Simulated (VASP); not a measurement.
# HfO2 (P2_1/c) under a change of volume, part 2 of 3

Wanted: the response of HfO2 to a change of volume, as a table, with a fit that predicts a row left out.

VASP 6.6.1, plane waves and PAW; the level of theory is named at each step.

So far: The structure; Relax the crystal, PBEsol; Relax at fixed volume, PBEsol.

### Step 4. Dielectric response, PBEsol

Linear response gives the dielectric tensors, Born charges and zone-centre modes.

Level: PBEsol; plane waves and PAW (Hf_sv_GW, O).

Zone-centre modes test whether the atoms sit at a minimum within this cell. IBRION = 8 takes the force constants from linear response, which needs tightly converged orbitals.

Contents of INCAR:

```
SYSTEM = HfO2
PREC = Accurate
ENCUT = 600
EDIFF = 1E-08
NELM = 120
ISMEAR = 0
SIGMA = 0.02
LREAL = .FALSE.
ALGO = Normal
GGA = PS
NBANDS = 60
LASPH = .TRUE.
LWAVE = .FALSE.
LCHARG = .FALSE.
KPAR = 8
LEPSILON = .TRUE.
IBRION = 8
NSW = 1
```

Contents of POSCAR:

```
HfO2
1.0
    4.9594015190      0.0000000000      0.0630418106
    0.0000000000      5.1716283195      0.0000000000
   -0.7662880538      0.0000000000      5.0005937770
Hf O
4 8
Direct
    0.2774543551      0.0400780819      0.2108015518
    0.7225456449      0.5400780819      0.2891984482
    0.7225456449      0.9599219181      0.7891984482
    0.2774543551      0.4599219181      0.7108015518
    0.4424596132      0.7618385008      0.4882555640
    0.5575403868      0.2618385008      0.0117444360
    0.5575403868      0.2381614992      0.5117444360
    0.4424596132      0.7381614992      0.9882555640
    0.0908544991      0.3719870909      0.3104454057
    0.9091455009      0.8719870909      0.1895545943
    0.9091455009      0.6280129091      0.6895545943
    0.0908544991      0.1280129091      0.8104454057
```

Contents of KPOINTS:

```
Automatic mesh
0
Gamma
5 5 5
0 0 0
```

The projector-augmented-wave data sets are Hf_sv_GW and O (PBE family, release 64).

Command:

```
mpirun -np 8 vasp_std
```

The log of the run:

```text
[... set-up lines as in an earlier step ...]
 entering main loop
       N       E                     dE             d eps       ncg     rms          rms(c)
DAV:   1     0.915724699687E+03    0.91572E+03   -0.62896E+04  4680   0.180E+03
DAV:   2    -0.908333054161E+02   -0.10066E+04   -0.97677E+03  6220   0.430E+02
DAV:   3    -0.161054676517E+03   -0.70221E+02   -0.69888E+02  5616   0.119E+02
DAV:   4    -0.162214730840E+03   -0.11601E+01   -0.11576E+01  5592   0.154E+01
[...]
DAV:  18    -0.137914625829E+03   -0.68389E-07   -0.52003E-08  4824   0.898E-04    0.664E-03
DAV:  19    -0.137914625839E+03   -0.10625E-07   -0.31791E-09  2960   0.291E-04    0.396E-03
DAV:  20    -0.137914625836E+03    0.34615E-08   -0.10101E-09  2848   0.151E-04
   1 F= -.13791463E+03 E0= -.13791463E+03  d E =-.355240E-18
 Linear response reoptimize wavefunctions to high precision
DAV:   1    -0.137914625834E+03    0.21464E-08   -0.19898E-10  2832   0.696E-05
DAV:   2    -0.137914625834E+03   -0.10914E-10   -0.43271E-11  2808   0.257E-05
 Linear response G [H, r] |phi>, progress :
  Direction:   1
       N       E                     dE             d eps       ncg     rms
RMM:   1    -0.423256976436E+03   -0.42326E+03    0.11919E+03 11428   0.132E+02
RMM:   2    -0.407399988940E+03    0.15857E+02   -0.97476E+01  8513   0.312E+01
RMM:   3    -0.407830081834E+03   -0.43009E+00   -0.98956E+00  8866   0.718E+00
RMM:   4    -0.407920840713E+03   -0.90759E-01   -0.64160E-01  8599   0.153E+00
[...]
RMM:  10    -0.407931943541E+03   -0.95197E-05   -0.12261E-03 10404   0.176E-02
RMM:  11    -0.407931936866E+03    0.66747E-05    0.18811E-03 10624   0.175E-02
RMM:  12    -0.407931929284E+03    0.75818E-05    0.17797E-03 10766   0.174E-02
 Linear response G [H, r] |phi>, progress :
  Direction:   2
       N       E                     dE             d eps       ncg     rms
RMM:   1    -0.423521901876E+03   -0.42352E+03    0.12080E+03 11492   0.132E+02
RMM:   2    -0.407462466598E+03    0.16059E+02   -0.10320E+02  8559   0.314E+01
RMM:   3    -0.407962956894E+03   -0.50049E+00   -0.10234E+01  8837   0.705E+00
RMM:   4    -0.408052098204E+03   -0.89141E-01   -0.62491E-01  8568   0.148E+00
[...]
RMM:  10    -0.408062650146E+03    0.10820E-05    0.25817E-04 10448   0.186E-02
RMM:  11    -0.408062656813E+03   -0.66677E-05   -0.19905E-03 10623   0.185E-02
RMM:  12    -0.408062641113E+03    0.15701E-04   -0.10041E-04 10806   0.184E-02
 Linear response G [H, r] |phi>, progress :
  Direction:   3
       N       E                     dE             d eps       ncg     rms
RMM:   1    -0.420966906882E+03   -0.42097E+03    0.11751E+03 11284   0.129E+02
RMM:   2    -0.406569245129E+03    0.14398E+02   -0.10027E+02  8630   0.306E+01
RMM:   3    -0.407111358724E+03   -0.54211E+00   -0.88071E+00  8793   0.665E+00
[...]
RMM:  12    -0.373428013885E+00   -0.19602E-06   -0.73457E-08 16443   0.221E-04    0.292E-05
RMM:  13    -0.373428029172E+00   -0.15287E-07   -0.14745E-08 16980   0.215E-04    0.862E-06
RMM:  14    -0.373428029087E+00    0.85568E-10   -0.17716E-08 17027   0.213E-04    0.432E-06
 first order change of Fermi-energy   0.85255E-01
 force on displaced ion       5 direction 3 :  -0.622   3.043 -18.245
 Born effective charge ion    5 direction 3 :  -0.044   0.379  -2.496
 Linear response progress:
  Degree of freedom:   7/  9
       N       E                     dE             d eps       ncg     rms          rms(c)
RMM:   1    -0.383283499146E+00   -0.38328E+00    0.20370E-01 16679   0.202E+00
RMM:   2    -0.370680319397E+00    0.12603E-01   -0.32123E-02 13286   0.485E-01    0.563E-01
RMM:   3    -0.371878222985E+00   -0.11979E-02   -0.52504E-03 13192   0.179E-01    0.520E-01
RMM:   4    -0.372969609129E+00   -0.10914E-02   -0.10538E-03 13175   0.839E-02    0.169E-01
[...]
RMM:  20    -0.373643837147E+00    0.31328E-09    0.16703E-07 17883   0.221E-04    0.871E-07
RMM:  21    -0.373643837779E+00   -0.63204E-09    0.15115E-07 17829   0.221E-04    0.694E-07
RMM:  22    -0.373643839101E+00   -0.13220E-08    0.99957E-08 17957   0.221E-04    0.657E-07
 first order change of Fermi-energy  -0.12074E+00
 force on displaced ion       9 direction 1 : -19.294   9.553  -1.346
 Born effective charge ion    9 direction 1 :  -2.986   1.233  -0.205
 Linear response progress:
  Degree of freedom:   8/  9
       N       E                     dE             d eps       ncg     rms          rms(c)
RMM:   1    -0.382315875354E+00   -0.38232E+00    0.18822E-01 16310   0.199E+00
RMM:   2    -0.370221129763E+00    0.12095E-01   -0.28880E-02 13002   0.460E-01    0.488E-01
RMM:   3    -0.371476766139E+00   -0.12556E-02   -0.50282E-03 13189   0.168E-01    0.463E-01
RMM:   4    -0.372419878768E+00   -0.94311E-03   -0.10029E-03 13246   0.731E-02    0.180E-01
[...]
RMM:  88    -0.373170941367E+00   -0.84667E-10   -0.19408E-07 19876   0.201E-04    0.479E-07
RMM:  89    -0.373170940359E+00    0.10072E-08   -0.19092E-07 19887   0.201E-04    0.590E-07
RMM:  90    -0.373170940858E+00   -0.49875E-09   -0.19308E-07 19888   0.201E-04    0.526E-07
 first order change of Fermi-energy   0.20337E+00
 force on displaced ion       9 direction 2 :   9.555 -15.644  -3.276
 Born effective charge ion    9 direction 2 :   0.974  -2.620  -0.459
 Linear response progress:
  Degree of freedom:   9/  9
       N       E                     dE             d eps       ncg     rms          rms(c)
RMM:   1    -0.379591680086E+00   -0.37959E+00    0.18817E-01 15858   0.195E+00
RMM:   2    -0.368252314307E+00    0.11339E-01   -0.26302E-02 12763   0.428E-01    0.333E-01
RMM:   3    -0.369588760665E+00   -0.13364E-02   -0.55983E-03 13466   0.167E-01    0.329E-01
RMM:   4    -0.370332038756E+00   -0.74328E-03   -0.66855E-04 13320   0.639E-02    0.179E-01
[...]
RMM:  13    -0.371216163187E+00   -0.57035E-07    0.66727E-08 16986   0.225E-04    0.249E-05
RMM:  14    -0.371216125931E+00    0.37257E-07    0.40420E-08 17008   0.222E-04    0.775E-06
RMM:  15    -0.371216133320E+00   -0.73888E-08    0.66243E-08 17154   0.221E-04    0.616E-06
 first order change of Fermi-energy   0.52028E+00
 force on displaced ion       9 direction 3 :  -1.345  -3.277 -10.690
 Born effective charge ion    9 direction 3 :  -0.236  -0.525  -2.172
 Born effective charges drift removed
 Linear response finished
```

Elapsed: 1.6 h, on 8 MPI ranks of Intel Xeon Platinum 8259CL at 2.50GHz (Skylake/Cascade Lake), shared host; peak memory 11 GiB.

From OUTCAR (step 4):

```text
  LATTYP: Found a simple monoclinic cell.
 ALAT       =     4.9598021832
 B/A-ratio  =     1.0427085856
 C/A-ratio  =     1.0199934728
 COS(beta)  =    -0.1388951571

 Subroutine GETGRP returns: Found  4 space group operations
 (whereof  2 operations were pure point group operations)

The static configuration has the point symmetry S_2 .
 The point group associated with its full space group is C_2h.

 Found     39 irreducible k-points:

   k-points           NKPTS =     39   k-points in BZ     NKDIM =     39   number of bands    NBANDS=     60

   dimension x,y,z NGX =    40 NGY =   42 NGZ =   40
   dimension x,y,z NGXF=    80 NGYF=   84 NGZF=   80

   ENCUT  =  600.0 eV  44.10 Ry    6.64 a.u.   9.91 10.33 10.10*2*pi/ulx,y,z

   NELECT =      96.0000    total number of electrons

  Total        8.4147548      8.4008878      8.3957923      0.0000000      0.0000000     -0.0019664
  in kB      104.9128656    104.7399754    104.6764469      0.0000000      0.0000000     -0.0245166
  external PRESSURE =     104.7764293 kB  Pullay stress =       0.0000000 kB

  energy-cutoff  :      600.00
  volume of cell :      128.51
      direct lattice vectors                 reciprocal lattice vectors
     4.959401519  0.000000000  0.063041811     0.201245225  0.000000000  0.030838700
     0.000000000  5.171628319  0.000000000     0.000000000  0.193362697  0.000000000
    -0.766288054  0.000000000  5.000593777    -0.002537071  0.000000000  0.199587472

 POSITION                                       TOTAL-FORCE (eV/Angst)
 -----------------------------------------------------------------------------------
      1.21447      0.20727      1.07162         0.000674     -0.000189     -0.000422
      3.36178      2.79308      1.49171        -0.000674     -0.000189      0.000422
      2.97864      4.96436      3.99201        -0.000674      0.000189      0.000422
      0.83133      2.37855      3.57192         0.000674      0.000189     -0.000422
      1.82019      3.93995      2.46946         0.001609     -0.000545     -0.000170
      2.75607      1.35413      0.09388        -0.001609     -0.000545      0.000170
      2.37292      1.23168      2.59417        -0.001609      0.000545      0.000170
      1.43705      3.81750      4.96976         0.001609      0.000545     -0.000170
      0.21269      1.92378      1.55814        -0.002192     -0.002016      0.000196
      4.36356      4.50959      1.00520         0.002192     -0.002016     -0.000196
      3.98042      3.24785      3.50550         0.002192      0.002016     -0.000196
     -0.17045      0.66204      4.05844        -0.002192      0.002016      0.000196
 -----------------------------------------------------------------------------------
    total drift:                               -0.000000      0.000000     -0.000000

 MACROSCOPIC STATIC DIELECTRIC TENSOR (including local field effects in DFT)
 ------------------------------------------------------
           5.091413     0.000000     0.183102
           0.000000     5.153509     0.000000
           0.183112     0.000000     4.760253
 ------------------------------------------------------

 PIEZOELECTRIC TENSOR (including local field effects)  for field in x, y, z        (C/m^2)
          XX          YY          ZZ          XY          YZ          ZX
  --------------------------------------------------------------------------------
  x     0.00000     0.00000     0.00000     0.00000     0.00000     0.00000
  y     0.00000     0.00000     0.00000     0.00000     0.00000     0.00000
  z     0.00000     0.00000     0.00000     0.00000     0.00000     0.00000

 BORN EFFECTIVE CHARGES (including local field effects) (in |e|, cummulative output)
 ---------------------------------------------------------------------------------
 ion    1
    1     5.37406    -0.49822     0.27987
    2    -0.00708     5.46610     0.08224
    3     0.27075     0.35370     4.66753
 ion    2
    1     5.37406     0.49822     0.27987
    2     0.00708     5.46610    -0.08224
    3     0.27075    -0.35370     4.66753
 ion    3
    1     5.37406    -0.49822     0.27987
    2    -0.00708     5.46610     0.08224
    3     0.27075     0.35370     4.66753
 ion    4
    1     5.37406     0.49822     0.27987
    2     0.00708     5.46610    -0.08224
    3     0.27075    -0.35370     4.66753
 ion    5
    1    -2.38769     0.03367    -0.04392
    2     0.07151    -2.84608     0.37936
    3    -0.06547     0.44559    -2.49569
 ion    6
    1    -2.38769    -0.03367    -0.04392
    2    -0.07151    -2.84608    -0.37936
    3    -0.06547    -0.44559    -2.49569
 ion    7
    1    -2.38769     0.03367    -0.04392
    2     0.07151    -2.84608     0.37936
    3    -0.06547     0.44559    -2.49569
 ion    8
    1    -2.38769    -0.03367    -0.04392
    2    -0.07151    -2.84608    -0.37936
    3    -0.06547    -0.44559    -2.49569
 ion    9
    1    -2.98636     0.97398    -0.23596
    2     1.23241    -2.62003    -0.52487
    3    -0.20528    -0.45927    -2.17184
 ion   10
    1    -2.98636    -0.97398    -0.23596
[...]
2    -1.23241    -2.62003     0.52487
    3    -0.20528     0.45927    -2.17184

 Eigenvectors and eigenvalues of the dynamical matrix
 ----------------------------------------------------

   1 f  =   23.343609 THz   146.672219 2PiTHz  778.658973 cm-1    96.541365 meV
[...]
X         Y         Z           dx          dy          dz
      1.214473  0.207269  1.071624     0.009045    0.047067   -0.010169
      3.361785  2.793083  1.491715    -0.009045    0.047067    0.010169
      2.978641  4.964359  3.992011    -0.009045   -0.047067    0.010169
      0.831329  2.378545  3.571921     0.009045   -0.047067   -0.010169
      1.820190  3.939946  2.469461     0.100026   -0.138254    0.088077
      2.756067  1.354131  0.093878    -0.100026   -0.138254   -0.088077
      2.372923  1.231683  2.594174    -0.100026    0.138254   -0.088077
      1.437046  3.817497  4.969758     0.100026    0.138254    0.088077
      0.212693  1.923779  1.558139     0.371506   -0.265958   -0.044404
      4.363564  4.509593  1.005200    -0.371506   -0.265958    0.044404
      3.980420  3.247849  3.505497    -0.371506    0.265958    0.044404
     -0.170451  0.662035  4.058436     0.371506    0.265958   -0.044404

   5 f  =   20.647989 THz   129.735144 2PiTHz  688.742790 cm-1    85.393184 meV
             X         Y         Z           dx          dy          dz
      1.214473  0.207269  1.071624    -0.031260    0.024777   -0.002971
      3.361785  2.793083  1.491715    -0.031260   -0.024777   -0.002971
      2.978641  4.964359  3.992011     0.031260   -0.024777    0.002971
      0.831329  2.378545  3.571921     0.031260    0.024777    0.002971
      1.820190  3.939946  2.469461     0.030765   -0.313892    0.337824
      2.756067  1.354131  0.093878     0.030765    0.313892    0.337824
      2.372923  1.231683  2.594174    -0.030765    0.313892   -0.337824
      1.437046  3.817497  4.969758    -0.030765   -0.313892   -0.337824
      0.212693  1.923779  1.558139     0.170042   -0.068049    0.035428
      4.363564  4.509593  1.005200     0.170042    0.068049    0.035428
      3.980420  3.247849  3.505497    -0.170042    0.068049   -0.035428
     -0.170451  0.662035  4.058436    -0.170042   -0.068049   -0.035428

   6 f  =   19.042221 THz   119.645806 2PiTHz  635.180138 cm-1    78.752265 meV
             X         Y         Z           dx          dy          dz
      1.214473  0.207269  1.071624     0.027366    0.044897    0.025721
      3.361785  2.793083  1.491715    -0.027366    0.044897   -0.025721
      2.978641  4.964359  3.992011     0.027366    0.044897    0.025721
      0.831329  2.378545  3.571921    -0.027366    0.044897   -0.025721
      1.820190  3.939946  2.469461    -0.116967    0.063876    0.104698
      2.756067  1.354131  0.093878     0.116967    0.063876   -0.104698
      2.372923  1.231683  2.594174    -0.116967    0.063876    0.104698
      1.437046  3.817497  4.969758     0.116967    0.063876   -0.104698
      0.212693  1.923779  1.558139     0.397006   -0.213902    0.120346
      4.363564  4.509593  1.005200    -0.397006   -0.213902   -0.120346
      3.980420  3.247849  3.505497     0.397006   -0.213902    0.120346
     -0.170451  0.662035  4.058436    -0.397006   -0.213902   -0.120346

   7 f  =   18.122707 THz   113.868325 2PiTHz  604.508429 cm-1    74.949459 meV
             X         Y         Z           dx          dy          dz
      1.214473  0.207269  1.071624     0.002038   -0.000548    0.047048
      3.361785  2.793083  1.491715    -0.002038   -0.000548   -0.047048
      2.978641  4.964359  3.992011    -0.002038    0.000548   -0.047048
      0.831329  2.378545  3.571921     0.002038    0.000548    0.047048
      1.820190  3.939946  2.469461     0.018350    0.461715   -0.091781
      2.756067  1.354131  0.093878    -0.018350    0.461715    0.091781
      2.372923  1.231683  2.594174    -0.018350   -0.461715    0.091781
      1.437046  3.817497  4.969758     0.018350   -0.461715   -0.091781
      0.212693  1.923779  1.558139     0.100712   -0.117304   -0.044020
      4.363564  4.509593  1.005200    -0.100712   -0.117304    0.044020
      3.980420  3.247849  3.505497    -0.100712    0.117304    0.044020
     -0.170451  0.662035  4.058436     0.100712    0.117304   -0.044020

   8 f  =   17.739239 THz   111.458926 2PiTHz  591.717323 cm-1    73.363565 meV
             X         Y         Z           dx          dy          dz
      1.214473  0.207269  1.071624    -0.037623   -0.026165    0.004514
      3.361785  2.793083  1.491715    -0.037623    0.026165    0.004514
      2.978641  4.964359  3.992011     0.037623    0.026165   -0.004514
      0.831329  2.378545  3.571921     0.037623   -0.026165   -0.004514
      1.820190  3.939946  2.469461     0.081161   -0.293822   -0.363705
      2.756067  1.354131  0.093878     0.081161    0.293822   -0.363705
      2.372923  1.231683  2.594174    -0.081161    0.293822    0.363705
      1.437046  3.817497  4.969758    -0.081161   -0.293822    0.363705
      0.212693  1.923779  1.558139     0.144084   -0.043575    0.004601
    [... 421 further lines ...]
      3.980420  3.247849  3.505497     0.136254    0.000025    0.021101
     -0.170451  0.662035  4.058436     0.136254   -0.000025    0.021101

 MACROSCOPIC STATIC DIELECTRIC TENSOR IONIC CONTRIBUTION
 ------------------------------------------------------
          13.259182     0.000000     0.979964
           0.000000    11.763849     0.000000
           0.979964     0.000000     9.375782
 ------------------------------------------------------

 ELASTIC MODULI CONTR FROM IONIC RELAXATION (kBar)
 Direction    XX          YY          ZZ          XY          YZ          ZX
 --------------------------------------------------------------------------------
 XX       -1761.4087   -302.2897   -714.9078      0.0000      0.0000    161.0252
 YY        -302.2897   -418.7174   -587.5555      0.0000     -0.0000    160.4574
 ZZ        -714.9078   -587.5555  -1905.8866      0.0000     -0.0000    343.2056
 XY           0.0000      0.0000      0.0000   -497.8875     95.3984     -0.0000
 YZ           0.0000     -0.0000     -0.0000     95.3984   -204.3029     -0.0000
 ZX         161.0252    160.4574    343.2056     -0.0000     -0.0000   -417.8318
 --------------------------------------------------------------------------------

 PIEZOELECTRIC TENSOR IONIC CONTR  for field in x, y, z        (C/m^2)
          XX          YY          ZZ          XY          YZ          ZX
  --------------------------------------------------------------------------------
  x    -0.00000    -0.00000    -0.00000    -0.00000     0.00000     0.00000
  y     0.00000     0.00000     0.00000     0.00000     0.00000     0.00000
  z     0.00000    -0.00000    -0.00000    -0.00000     0.00000     0.00000

[... 3 further parts left out ...]
```

CONTCAR:

```
HfO2
   1.00000000000000
     4.9594015190000000    0.0000000000000000    0.0630418106000000
     0.0000000000000000    5.1716283194999999    0.0000000000000000
    -0.7662880538000000    0.0000000000000000    5.0005937769999997
  Hf              O
     4     8
Direct
     0.2774543550999979    0.0400780818999991    0.2108015518000030
     0.7225456449000021    0.5400780818999991    0.2891984481999970
     0.7225456449000021    0.9599219181000009    0.7891984481999970
     0.2774543550999979    0.4599219181000009    0.7108015518000030
     0.4424596132000005    0.7618385008000033    0.4882555639999993
     0.5575403867999995    0.2618385008000033    0.0117444360000007
     0.5575403867999995    0.2381614991999967    0.5117444360000007
     0.4424596132000005    0.7381614991999967    0.9882555639999993
     0.0908544990999971    0.3719870908999994    0.3104454057000012
     0.9091455009000029    0.8719870908999994    0.1895545942999988
     0.9091455009000029    0.6280129091000006    0.6895545942999988
     0.0908544990999971    0.1280129091000006    0.8104454057000012
```

This run gave:

```
ε∞, diagonal : 5.09, 5.15, 4.76
```

(Continued in part 3 of 3.)

[Lines on the potential files, build, host, timing and source positions are cut from VASP's logs without a mark.]

[Logs are printed without paths, hosts, clocks, repeated set-up lines and the standing remarks that a program may print on its own settings, such as how far it seeks lower states.]

[Hosts, paths, dates, database ids (printed as entryN), source tags and the programs' standing remarks are cut or masked in the printed files.]

[In band tables of VASP the shares of atoms and orbitals are scaled to a sum of 1 inside the atoms' spheres.]
